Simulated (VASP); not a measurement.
# C, surface energy: which settings are enough?

C, slab, 18 atoms in the cell. PBE; PAW potentials C (PBE set). VASP 6.6.1.

Wanted: surface energy, atoms not relaxed within 0.02 J/m²; face levels within 0.04 eV.

Face: (1 1 0); Starting cell: bulk cell relaxed first with the same functional.

Face levels: vacuum level at each face, counted from the middle of the gap, or from the Fermi level of a metal.

The series start from vacuum (Å): 12; k spacing (1/Å): 0.35; Smearing SIGMA (eV): 0.05; Cutoff ENCUT (eV): 525; SCF threshold EDIFF (eV): 1e-6; PREC: Accurate; LREAL: .FALSE.; ALGO: Normal; atomic planes: 6. Each series keeps the choices made before it, and each single choice may use up half of a tolerance.

## Vacuum (Å)

| Vacuum (Å) | Surface energy, atoms not relaxed (J/m²) | Face levels, largest deviation (eV) | Time (s) |
|---|---|---|---|
| 5 | 6.750 | 0.037 | 23 |
| 7 | 6.750 | 0.000 | 26 |
| 9 | 6.749 | 0.006 | 32 |
| 12 | 6.748 | 0.001 | 43 |
| 15 | 6.748 | 0.000 | 44 |
| 20 (reference) | 6.747 | 0.000 | 52 |

## k spacing (1/Å)

| k spacing (1/Å) | Surface energy, atoms not relaxed (J/m²) | Face levels, largest deviation (eV) | Time (s) |
|---|---|---|---|
| 0.8 | 6.791 | 0.026 | 9.4 |
| 0.6 | 6.634 | 0.205 | 9.6 |
| 0.45 | 6.795 | 0.120 | 16 |
| 0.35 | 6.750 | 0.044 | 26 |
| 0.25 | 6.734 | 0.052 | 38 |
| 0.2 (reference) | 6.734 | 0.000 | 48 |

## Smearing SIGMA (eV)

| Smearing SIGMA (eV) | Surface energy, atoms not relaxed (J/m²) | Face levels, largest deviation (eV) | Time (s) |
|---|---|---|---|
| 0.2 | 6.733 | 0.089 | 50 |
| 0.1 | 6.733 | 0.045 | 51 |
| 0.05 | 6.734 | 0.018 | 48 |
| 0.02 (reference) | 6.735 | 0.000 | 48 |

## Cutoff ENCUT (eV)

| Cutoff ENCUT (eV) | Surface energy, atoms not relaxed (J/m²) | Face levels, largest deviation (eV) | Time (s) |
|---|---|---|---|
| 320 | 6.784 | 0.004 | 22 |
| 400 | 6.737 | 0.001 | 24 |
| 460 | 6.735 | 0.001 | 57 |
| 525 | 6.734 | 0.002 | 48 |
| 600 | 6.738 | 0.002 | 73 |
| 725 (reference) | 6.742 | 0.000 | 89 |

## SCF threshold EDIFF (eV)

| SCF threshold EDIFF (eV) | Surface energy, atoms not relaxed (J/m²) | Face levels, largest deviation (eV) | Time (s) |
|---|---|---|---|
| 0.001 | 6.737 | 0.170 | 23 |
| 0.0001 | 6.737 | 0.010 | 27 |
| 1e-5 | 6.737 | 0.002 | 29 |
| 1e-6 | 6.737 | 0.000 | 24 |
| 1e-7 (reference) | 6.737 | 0.000 | 33 |

## PREC

| PREC | Surface energy, atoms not relaxed (J/m²) | Face levels, largest deviation (eV) | Time (s) |
|---|---|---|---|
| Accurate | 6.737 | 0.000 | 27 |
| Normal | 6.741 | 0.002 | 18 |

## LREAL

| LREAL | Surface energy, atoms not relaxed (J/m²) | Face levels, largest deviation (eV) | Time (s) |
|---|---|---|---|
| .FALSE. | 6.741 | 0.000 | 18 |
| Auto | 6.742 | 0.000 | 24 |

## ALGO

| ALGO | Surface energy, atoms not relaxed (J/m²) | Face levels, largest deviation (eV) | Time (s) |
|---|---|---|---|
| Normal | 6.741 | 0.000 | 18 |
| Fast | 6.741 | 0.001 | 18 |
| All | 6.741 | 0.014 | 19 |

## Atomic planes

| Atomic planes | Surface energy, atoms not relaxed (J/m²) | Face levels, largest deviation (eV) | Time (s) |
|---|---|---|---|
| 4 | 6.621 | 0.024 | 14 |
| 6 | 6.741 | 0.114 | 18 |
| 9 | 6.758 | 0.011 | 25 |
| 11 (reference) | 6.760 | 0.000 | 31 |

## Question

The rows run from the loosest to the tightest. For each series: choose the loosest value from which every tighter one stays within half of the tolerance; for a choice without an order, such as the algorithm, keep the first row unless others stay within half of the tolerance and are at least 30 % faster, and then take the fastest.

## Answer

- vacuum (Å): 7
- k spacing (1/Å): 0.2, the tightest run, since the next looser one already misses (convergence isn't shown beyond it)
- Smearing SIGMA (eV): 0.05
- Cutoff ENCUT (eV): 400
- SCF threshold EDIFF (eV): 0.0001
- PREC: Normal
- LREAL: .FALSE.
- ALGO: Normal
- atomic planes: 9

## All choices together

| Input | Surface energy, atoms not relaxed (J/m²) | Face levels, largest deviation (eV) | Time (s) |
|---|---|---|---|
| program defaults, thin vacuum, coarse mesh (naive) | 6.761 | 0.071 | 5.1 |
| chosen settings | 6.758 | 0.011 | 25 |
| reference settings throughout | 6.749 | 0.000 | 315 |

The chosen settings stay within the tolerance of the reference run, but the reference itself isn't shown to be converged in: k spacing (1/Å).

Values of the reference run: Face levels: 5.993, 5.993 eV.

## The input

INCAR.step1:
```
ALGO = Normal
EDIFF = 1E-4
ENCUT = 400
GGA = PE
ISMEAR = 0
KPAR = 8
LASPH = True
LCHARG = False
LREAL = False
LWAVE = False
NELM = 120
PREC = Normal
SIGMA = 0.05
```

INCAR.step2, as INCAR.step1 but for:
```
+ DIPOL = 0.5 0.5 0.5
+ IDIPOL = 3
+ LDIPOL = True
+ LVACPOTAV = True
+ LVHAR = True
```

KPOINTS.step1:
```
Automatic mesh
0
Gamma
  13 9 42
  0 0 0
```

KPOINTS.step2:
```
Automatic mesh
0
Gamma
  13 9 1
  0 0 0
```

POSCAR.step1:
```
C
1.0
    2.5254849872      0.0000000000      0.0000000000
    0.0000000000      3.5715751206      0.0000000000
    1.2627424937      1.7857875603      1.2627424937
C
2
Direct
    0.5000000000      0.7500000000      0.0000000000
    0.0000000000      0.0000000000      0.0000000000
```

POSCAR.step2:
```
C
1.0
    2.5254849872      0.0000000000      0.0000000000
    0.0000000000      3.5715751206      0.0000000000
    0.0000000000      0.0000000000     17.1019399501
C
18
Direct
    0.7500000000      0.0000000000      0.2046551450
    0.2500000000      0.2500000000      0.2046551450
    0.2500000000      0.5000000000      0.2784913587
    0.7500000000      0.7500000000      0.2784913587
    0.7500000000      0.0000000000      0.3523275725
    0.2500000000      0.2500000000      0.3523275725
    0.2500000001      0.5000000000      0.4261637862
    0.7500000001      0.7500000000      0.4261637862
    0.7500000001      0.0000000000      0.5000000000
    0.2500000001      0.2500000000      0.5000000000
    0.2500000001      0.5000000000      0.5738362138
    0.7500000001      0.7500000000      0.5738362138
    0.7500000001      0.0000000000      0.6476724275
    0.2500000001      0.2500000000      0.6476724275
    0.2500000001      0.5000000000      0.7215086413
    0.7500000001      0.7500000000      0.7215086413
    0.7500000002      0.0000000000      0.7953448550
    0.2500000002      0.2500000000      0.7953448550
```

Commands (each step's output is kept before the next begins):
```
cat potpaw_PBE.64/C/POTCAR > POTCAR
cp INCAR.step1 INCAR
cp KPOINTS.step1 KPOINTS
cp POSCAR.step1 POSCAR
mpirun -np 8 vasp_std > vasp.out
rm WAVECAR CHG
cp INCAR.step2 INCAR
cp KPOINTS.step2 KPOINTS
cp POSCAR.step2 POSCAR
mpirun -np 8 vasp_std > vasp.out
```

Limits: The program found no field-free region, so the vacuum level is rough; the atoms keep their starting positions, so the number serves for convergence, not as the relaxed result.

The chosen input took VASP 6.6.1 25 s on 8 cores (Intel Xeon Platinum 8259CL @ 2.50GHz (Skylake/Cascade Lake)), a shared host.

## An input that fails: vacuum far too thin

It runs to its end, but against the starting run it is off by 2.700 J/m² in the surface energy, atoms not relaxed, 4.261 eV in the face levels.

Vacuum (Å): 12 becomes 2.
